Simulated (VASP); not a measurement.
Wanted: the native input for a VASP 6.6.1 run.

| Item | Value |
| --- | --- |
| Task | single point |
| Functional | PBEsol |
| Potentials or basis | VASP PAW PBE potentials, release 64 (K_sv, Na_pv, Cl) |
| Cutoff | 520 eV |
| k mesh | 6 × 6 × 6 |
| Occupations | fermi-dirac, width 0.35 eV |
| Spin | no spin polarisation |
| Dipole correction | no |
| Further INCAR settings | ALGO = Normal; EDIFF = 1e-06; NBANDS = 23 |

The structure of KNaCl2 lies in POSCAR:

```
KNaCl2
1.0
    1.9618108761      1.1326520374      7.7972827207
   -1.9618108761      1.1326520374      7.7972827207
    0.0000000000     -2.2653040748      7.7972827207
K Na Cl
1 1 2
Direct
    0.5000000000      0.5000000000      0.5000000000
    0.0000000000      0.0000000000      0.0000000000
    0.7493199689      0.7493199689      0.7493199689
    0.2506800311      0.2506800311      0.2506800311
```

This cell differs from its parent crystal: atoms shifted along a free coordinate, c/a of the conventional cell at fixed volume 5.9618.

These files were run (other wordings do the same):

INCAR

```
PREC = Accurate
ENCUT = 520
EDIFF = 1E-6
ISMEAR = -1
SIGMA = 0.35
LREAL = F
LASPH = T
NELM = 100
ALGO = Normal
ISIF = 2
LWAVE = F
LCHARG = F
GGA = PS
NBANDS = 23
```

KPOINTS

```
Automatic mesh
0
Gamma
  6 6 6
```

Potentials or basis: VASP PAW PBE potentials, release 64 (K_sv, Na_pv, Cl).

Command:

```sh
$ cat potpaw_PBE.64/K_sv/POTCAR potpaw_PBE.64/Na_pv/POTCAR potpaw_PBE.64/Cl/POTCAR > POTCAR
$ mpirun -np 1 vasp_std > vasp.out
```

Results of the run:

```json
{
 "Pressure": "0.2 GPa",
 "Largest force": "0.597 eV/Å",
 "Band gap on the k mesh": "4.47 eV"
}
```

Caveat: so wide a smearing shifts energies and pressures; the PAW data sets were made with another functional, which shifts forces and pressure a little.

Run time: 3.3 min on 1 thread of Intel(R) Xeon(R) Platinum 8488C (Sapphire Rapids), on a shared host, peak memory 0.49 GiB.
